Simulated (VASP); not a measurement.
# Ca2AsI (R-3m) in VASP: further runs

Ca2AsI is run at these levels: r2SCAN; tasks: single point.

Everything below comes from runs of VASP 6.6.1. Logs are shortened: lines on timing, memory, paths and dates and some standing lists are left out, and cuts for length are marked.

### 1 The cell of the first run

The structure is trigonal, space group R-3m (No. 166). The conventional cell has a = 4.071 Å, b = 4.071 Å, c = 20.031 Å, α = 90.00°, β = 90.00°, γ = 120.00°. Within 3.7 Å of Ca (site symmetry 3m) lie 3 As at 2.73 Å and 3 I at 3.05 Å and 3 Ca at 3.65 Å. As (site symmetry -3m) has 6 Ca at 2.73 Å within 3.6 Å. Within 4.1 Å of I (site symmetry -3m) lie 6 Ca at 3.05 Å and 6 I at 4.07 Å and 6 As at 4.08 Å.

### 2 Single point, r2SCAN

POSCAR reads:

```
Ca2AsI
1.0
    2.0355985334      1.1752533612      6.6770342575
   -2.0355985334      1.1752533612      6.6770342575
    0.0000000000     -2.3505067224      6.6770342575
Ca As I
2 1 1
Direct
    0.2363069477      0.2363069477      0.2363069477
    0.7636930523      0.7636930523      0.7636930523
    0.5000000000      0.5000000000      0.5000000000
    0.0000000000      0.0000000000      0.0000000000
```

INCAR.step1 reads:

```
PREC = Accurate
ENCUT = 550
ISMEAR = 0
SIGMA = 0.01
LREAL = False
LASPH = True
NELM = 120
NBANDS = 24
GGA = PE
ALGO = Normal
EDIFF = 1E-5
LWAVE = True
LCHARG = False
GGA_COMPAT = False
```

INCAR.step2 reads:

```
PREC = Accurate
ENCUT = 550
EDIFF = 1E-6
ISMEAR = 0
SIGMA = 0.01
LREAL = False
LASPH = True
NELM = 120
ALGO = Normal
ISIF = 2
LWAVE = False
LCHARG = False
METAGGA = R2SCAN
LMIXTAU = True
NBANDS = 24
ISTART = 1
GGA_COMPAT = False
```

KPOINTS reads:

```
regular mesh
0
Gamma
  6 6 6
```

Potentials or basis: VASP PAW PBE potentials, release 64 (Ca_sv, As, I).

Launch:

```
cat potpaw_PBE.64/Ca_sv/POTCAR potpaw_PBE.64/As/POTCAR potpaw_PBE.64/I/POTCAR > POTCAR
cp INCAR.step1 INCAR
mpirun -np 1 vasp_std > vasp.out
cp INCAR.step2 INCAR
mpirun -np 1 vasp_std > vasp.out
```

OUTCAR:

```text
PREC = Accurate
   ENCUT = 550
   EDIFF = 1E-6
   ISMEAR = 0
   LREAL = False
   LASPH = True
   NELM = 120
   ISIF = 2
   METAGGA = R2SCAN
   ISTART = 1

 ion  position               nearest neighbor table
   1  0.236  0.236  0.236-   3 2.73   3 2.73   3 2.73   4 3.05   4 3.05   4 3.05
   2  0.764  0.764  0.764-   3 2.73   3 2.73   3 2.73   4 3.05   4 3.05   4 3.05
   3  0.500  0.500  0.500-   1 2.73   2 2.73   1 2.73   1 2.73   2 2.73   2 2.73
   4  0.000  0.000  0.000-   2 3.05   1 3.05   2 3.05   2 3.05   1 3.05   1 3.05

  LATTYP: Found a trigonal (rhomboedric) cell.
 ALAT       =     7.0786770182
 COS(alpha) =     0.8346096904

  Lattice vectors:

 A1 = (   2.0355985334,   1.1752533612,   6.6770342575)
 A2 = (  -2.0355985334,   1.1752533612,   6.6770342575)
 A3 = (   0.0000000000,  -2.3505067224,   6.6770342575)

Analysis of symmetry for initial positions (statically):
=====================================================================
 Subroutine PRICEL returns:
 Original cell was already a primitive cell.

 Routine SETGRP: Setting up the symmetry group for a
 trigonal (rhombohedral) supercell.

 Subroutine GETGRP returns: Found 12 space group operations
 (whereof 12 operations were pure point group operations)
 out of a pool of 12 trial point group operations.

The static configuration has the point symmetry D_3d.

Analysis of symmetry for dynamics (positions and initial velocities):
=====================================================================
 Subroutine PRICEL returns:
 Original cell was already a primitive cell.

 Routine SETGRP: Setting up the symmetry group for a
 trigonal (rhombohedral) supercell.

 Subroutine GETGRP returns: Found 12 space group operations
 (whereof 12 operations were pure point group operations)
 out of a pool of 12 trial point group operations.

The dynamic configuration has the point symmetry D_3d.

 Subroutine INISYM returns: Found 12 space group operations
 (whereof 12 operations are pure point group operations),
 and found     1 'primitive' translations

----------------------------------------------------------------------------------------

                                     Primitive cell

  volume of cell :      95.8426

  direct lattice vectors                    reciprocal lattice vectors
     2.035598533  1.175253361  6.677034257     0.245628002  0.141813393  0.049922364
    -2.035598533  1.175253361  6.677034257    -0.245628002  0.141813393  0.049922364
     0.000000000 -2.350506722  6.677034257     0.000000000 -0.283626786  0.049922364

  length of vectors
     7.078677018  7.078677018  7.078677018     0.287986798  0.287986798  0.287986798

  position of ions in fractional coordinates (direct lattice)
     0.236306948  0.236306948  0.236306948
     0.763693052  0.763693052  0.763693052
     0.500000000  0.500000000  0.500000000
     0.000000000  0.000000000  0.000000000

  ion indices of the primitive-cell ions
   primitive index   ion index
                 1           1
                 2           2
                 3           3
                 4           4

----------------------------------------------------------------------------------------

 KPOINTS: regular mesh

Automatic generation of k-mesh.
 Grid dimensions read from file:
 generate k-points for:    6    6    6

 Generating k-lattice:

  Cartesian coordinates                     Fractional coordinates (reciprocal lattice)
     0.040938000  0.023635565  0.008320394     0.166666667  0.000000000  0.000000000
    -0.040938000  0.023635565  0.008320394     0.000000000  0.166666667  0.000000000
     0.000000000 -0.047271131  0.008320394     0.000000000  0.000000000  0.166666667

  Length of vectors
     0.047997800  0.047997800  0.047997800

  Shift w.r.t. Gamma in fractional coordinates (k-lattice)
     0.000000000  0.000000000  0.000000000

 Subroutine IBZKPT returns following result:
 ===========================================

 Found     32 irreducible k-points:

 Following reciprocal coordinates:
            Coordinates               Weight
  0.000000  0.000000  0.000000      1.000000
  0.166667 -0.000000  0.000000      6.000000
  0.333333 -0.000000  0.000000      6.000000
  0.500000 -0.000000 -0.000000      3.000000
  0.166667  0.166667  0.000000      6.000000
  0.333333  0.166667  0.000000     12.000000
[... 16 lines left out ...]
  0.500000  0.500000  0.166667      6.000000
 -0.333333  0.500000  0.166667     12.000000
 [... further k-points ...]
   k-points           NKPTS =     32   k-points in BZ     NKDIM =     32   number of bands    NBANDS=     24
   number of dos      NEDOS =    301   number of ions     NIONS =      4
   total plane-waves  NPLWV = 157464
   dimension x,y,z NGX =    54 NGY =   54 NGZ =   54
   dimension x,y,z NGXF=   108 NGYF=  108 NGZF=  108
   ions per type =               2   1   1
   NGX,Y,Z   is equivalent  to a cutoff of  12.68, 12.68, 12.68 a.u.
   NGXF,Y,Z  is equivalent  to a cutoff of  25.36, 25.36, 25.36 a.u.
 SYSTEM =  unknown system
   PREC   = accura    normal or accurate (medium, high low for compatibility)
   ISTART =      1    job   : 0-new  1-cont  2-samecut
   ICHARG =      0    charge: 1-file 2-atom 10-const
   ISPIN  =      1    spin polarized calculation?
   LNONCOLLINEAR =      F non collinear calculations
   LSORBIT =      F    spin-orbit coupling
   LASPH  =      T    aspherical Exc in radial PAW
   ENCUT  =  550.0 eV  40.42 Ry    6.36 a.u.  13.54 13.54 13.54*2*pi/ulx,y,z
   NELM   =    120;   NELMIN=  2; NELMDL=  0     # of ELM steps
   EDIFF  = 0.1E-05   stopping-criterion for ELM
   LREAL  =      F    real-space projection
   EDIFFG = 0.1E-04   stopping-criterion for IOM
   NSW    =      0    number of steps for IOM
   IBRION =     -1    ionic relax: 0-MD 1-quasi-New 2-CG
   NFREE  =      0    steps in history (QN), initial steepest desc. (CG)
   ISIF   =      2    stress and relaxation
   ISYM   =      2    0-nonsym 1-usesym 2-fastsym
   POTIM  = 0.5000    time-step for ionic-motion
   TEBEG  =    0.0;   TEEND  =   0.0 temperature during run
   PSTRESS=    0.0 pullay stress
   NELECT =      32.0000    total number of electrons
   NUPDOWN=      -1.0000    fix difference up-down
   EMIN   =  10.00;   EMAX   =-10.00  energy-range for DOS
   EFERMI =   0.00;   METHOD = LEGACY
   ISMEAR =     0;   SIGMA  =   0.01  broadening in eV -4-tet -1-fermi 0-gaus
   EFERMI_NEDOS =   21; number of points for ismear=-14 and -15
   IALGO  =     38    algorithm
   IMIX   =      4    mixing-type and parameters
     AMIX     =   0.40;   BMIX     =  1.00
     AMIX_MAG =   1.60;   BMIX_MAG =  1.00
  volume/ion in A,a.u.               =      23.96       161.69
  Fermi-wavevector in a.u.,A,eV,Ry     =   1.135722  2.146203 17.549668  1.289864
  Thomas-Fermi vector in A             =   2.272427
   LORBIT       =      0    0 simple, 1 ext, 2 COOP (PROOUT), +10 PAW based schemes
   METAGGA = R2SCAN    functional components
   LHFCALC =     F    Hartree Fock is set to
   AEXX    =    0.0000 exact exchange contribution
   IVDW    =     0    specifies the selected vdW correction
   LEPSILON=     F    determine dielectric tensor
   LRPA    =     F    only Hartree local field effects (RPA)
 non-spin polarized calculation
 Gauss-broadening in eV      SIGMA  =   0.01
  energy-cutoff  :      550.00
  volume of cell :       95.84
 maximum number of plane-waves:      2824
   NGX = 27   NGY = 27   NGZ = 27

 number of electron      31.9999999 magnetization

 Free energy of the ion-electron system (eV)
  ---------------------------------------------------
  ext. energy  EPLUGINS =         0.00000000
  ---------------------------------------------------
  free energy    TOTEN  =       -58.80110140 eV

  energy without entropy =      -58.80110140  energy(sigma->0) =      -58.80110140

 E-fermi :   5.4798     XC(G=0): -10.2381

 val. band max:        5.3171864776   @ k =   0.0000   0.0000   0.0000
 cond. band min:       6.2791743787   @ k =   0.5000   0.5000   0.0000
 fundamental gap:      0.9619879010
 Fermi energy:         5.4798018986

 k-point     1 :       0.0000    0.0000    0.0000
  band No.  band energies     occupation
      1     -36.2537      2.00000
      2     -36.2313      2.00000
      3     -16.6865      2.00000
      4     -16.4496      2.00000
      5     -16.4283      2.00000
      6     -16.4283      2.00000
[... 16 lines left out ...]
     23      10.3435      0.00000
     24      10.7841      0.00000

 k-point     2 :       0.1667   -0.0000    0.0000
  band No.  band energies     occupation
      1     -36.2503      2.00000
      2     -36.2306      2.00000
      3     -16.6610      2.00000
      4     -16.4810      2.00000
      5     -16.4467      2.00000
      6     -16.4407      2.00000
[... 16 lines left out ...]
     23      10.5255      0.00000
     24      10.7290      0.00000

 k-point     3 :       0.3333   -0.0000    0.0000
  band No.  band energies     occupation
      1     -36.2427      2.00000
      2     -36.2301      2.00000
      3     -16.6120      2.00000
      4     -16.5480      2.00000
      5     -16.5036      2.00000
      6     -16.4618      2.00000
[... 16 lines left out ...]
     23      10.9482      0.00000
     24      11.2058      0.00000
[... 514 lines left out ...]
 k-point    23 :       0.5000    0.5000    0.1667
  band No.  band energies     occupation
      1     -36.2422      2.00000
      2     -36.2306      2.00000
      3     -16.6135      2.00000
      4     -16.5891      2.00000
      5     -16.4693      2.00000
      6     -16.4657      2.00000
[... 16 lines left out ...]
     23      11.2871      0.00000
     24      11.3033      0.00000

 k-point    24 :      -0.3333    0.5000    0.1667
  band No.  band energies     occupation
      1     -36.2377      2.00000
      2     -36.2310      2.00000
      3     -16.6149      2.00000
      4     -16.5867      2.00000
      5     -16.5109      2.00000
      6     -16.4612      2.00000
[... 16 lines left out ...]
     23      11.1551      0.00000
     24      11.4196      0.00000

 [... further k-points ...]

------------------------ aborting loop because EDIFF is reached ----------------------------------------

  FORCE on cell =-STRESS in cart. coord.  units (eV):
  Direction    XX          YY          ZZ          XY          YZ          ZX
  --------------------------------------------------------------------------------------
  -------------------------------------------------------------------------------------
  Total        9.2367875      9.2367875      9.2037890      0.0000000      0.0000000      0.0000000
  in kB      154.4091553    154.4091553    153.8575280      0.0000000      0.0000000      0.0000000
  external PRESSURE =     154.2252795 kB  Pullay stress =       0.0000000 kB

 VOLUME and BASIS-vectors are now :
 -----------------------------------------------------------------------------
  energy-cutoff  :      550.00
  volume of cell :       95.84
      direct lattice vectors                 reciprocal lattice vectors
     2.035598533  1.175253361  6.677034257     0.245628002  0.141813393  0.049922364
    -2.035598533  1.175253361  6.677034257    -0.245628002  0.141813393  0.049922364
     0.000000000 -2.350506722  6.677034257     0.000000000 -0.283626786  0.049922364

 POSITION                                       TOTAL-FORCE (eV/Angst)
 -----------------------------------------------------------------------------------
      0.00000      0.00000      4.73349         0.000000     -0.000000      0.036584
      0.00000      0.00000     15.29761         0.000000      0.000000     -0.036584
      0.00000      0.00000     10.01555        -0.000000     -0.000000     -0.000000
      0.00000      0.00000      0.00000         0.000000      0.000000      0.000000
 -----------------------------------------------------------------------------------
    total drift:                               -0.000000     -0.000000      0.000000

  FREE ENERGIE OF THE ION-ELECTRON SYSTEM (eV)
  ---------------------------------------------------
  free  energy   TOTEN  =       -58.8011013968 eV

  energy  without entropy=      -58.8011013968  energy(sigma->0) =      -58.80110140
```

Run time: 7.4 min. Hardware: 1 thread of Intel Xeon 6975P-C (Granite Rapids), shared host; peak memory 0.47 GiB.

Results:

- Free energy: -58.8011 eV
- Pressure: 15.4 GPa
- Largest force: 0.037 eV/Å
- Band gap on the k mesh: 0.96 eV (least direct gap 1.42 eV)

Forces on the atoms (eV/Å):
```
Ca   0.000  0.000  0.037
Ca   0.000  0.000 -0.037
As   0.000  0.000  0.000
I    0.000  0.000  0.000
```

Caveat: the cell stands under pressure; the PAW data sets were made with another functional, which shifts forces and pressure a little; spin-orbit coupling is left out, which moves the levels of the heavy elements.

### 3 Single point, r2SCAN

POSCAR is that of step 2.

INCAR.step1 reads:

```
SYSTEM = Ca2AsI
PREC = Accurate ; ENCUT = 550
ISMEAR = 0 ; SIGMA = 0.01
LREAL = .False. ; LASPH = .True.
NELM = 120 ; NBANDS = 24
GGA = PE ; ALGO = Normal
EDIFF = 1E-5 ; LWAVE = .True.
LCHARG = .False. ; GGA_COMPAT = .False.
```

INCAR.step2 reads:

```
SYSTEM = Ca2AsI
PREC = Accurate ; ENCUT = 550
EDIFF = 1E-6 ; ISMEAR = 0
SIGMA = 0.01 ; LREAL = .False.
LASPH = .True. ; NELM = 120
ALGO = Normal ; ISIF = 2
LWAVE = .False. ; LCHARG = .True.
METAGGA = R2SCAN ; LMIXTAU = .True.
LELF = .True. ; LVHAR = .True.
NBANDS = 24 ; ISTART = 1
GGA_COMPAT = .False.
```

KPOINTS reads:

```
regular mesh
0
Gamma
  6 6 6
  0 0 0
```

Potentials or basis: VASP PAW PBE potentials, release 64 (Ca_sv, As, I).

Launch:

```
cat potpaw_PBE.64/Ca_sv/POTCAR potpaw_PBE.64/As/POTCAR potpaw_PBE.64/I/POTCAR > POTCAR
cp INCAR.step1 INCAR
mpirun -np 1 vasp_std > vasp.out
cp INCAR.step2 INCAR
mpirun -np 1 vasp_std > vasp.out
```

Run time: 7.9 min. Hardware: 1 thread of Intel Xeon 6975P-C (Granite Rapids), shared host; peak memory 0.49 GiB.

Results (log left out):

- Free energy: -58.8011 eV
- Pressure: 15.4 GPa
- Largest force: 0.037 eV/Å
- Band gap on the k mesh: 0.96 eV (least direct gap 1.42 eV)

Forces in eV/Å, atoms in the order of the input:
```
Ca   0.000  0.000  0.037
Ca   0.000  0.000 -0.037
As   0.000  0.000  0.000
I    0.000  0.000  0.000
```

Levels at points of the mesh, in eV from the valence-band top:
```
           k point  band 13  band 14  band 15  band 16  band 17  band 18  band 19  band 20
(0.00, 0.00, 0.00)    -3.46    -0.49     0.00     0.00     2.81     2.98     2.98     3.81
(0.50, 0.00, 0.00)    -4.01    -2.49    -1.29    -0.49     2.39     2.88     4.76     5.06
(0.50, 0.50, 0.00)    -4.01    -1.83    -0.76    -0.46     0.96     3.58     3.99     4.53
(0.50, 0.50, 0.50)    -3.37    -2.02    -0.41    -0.41     2.65     3.70     3.70     3.83
```

Caveat: the cell stands under pressure; the PAW data sets were made with another functional, which shifts forces and pressure a little; spin-orbit coupling is left out, which moves the levels of the heavy elements. A k mesh can miss the band edges.
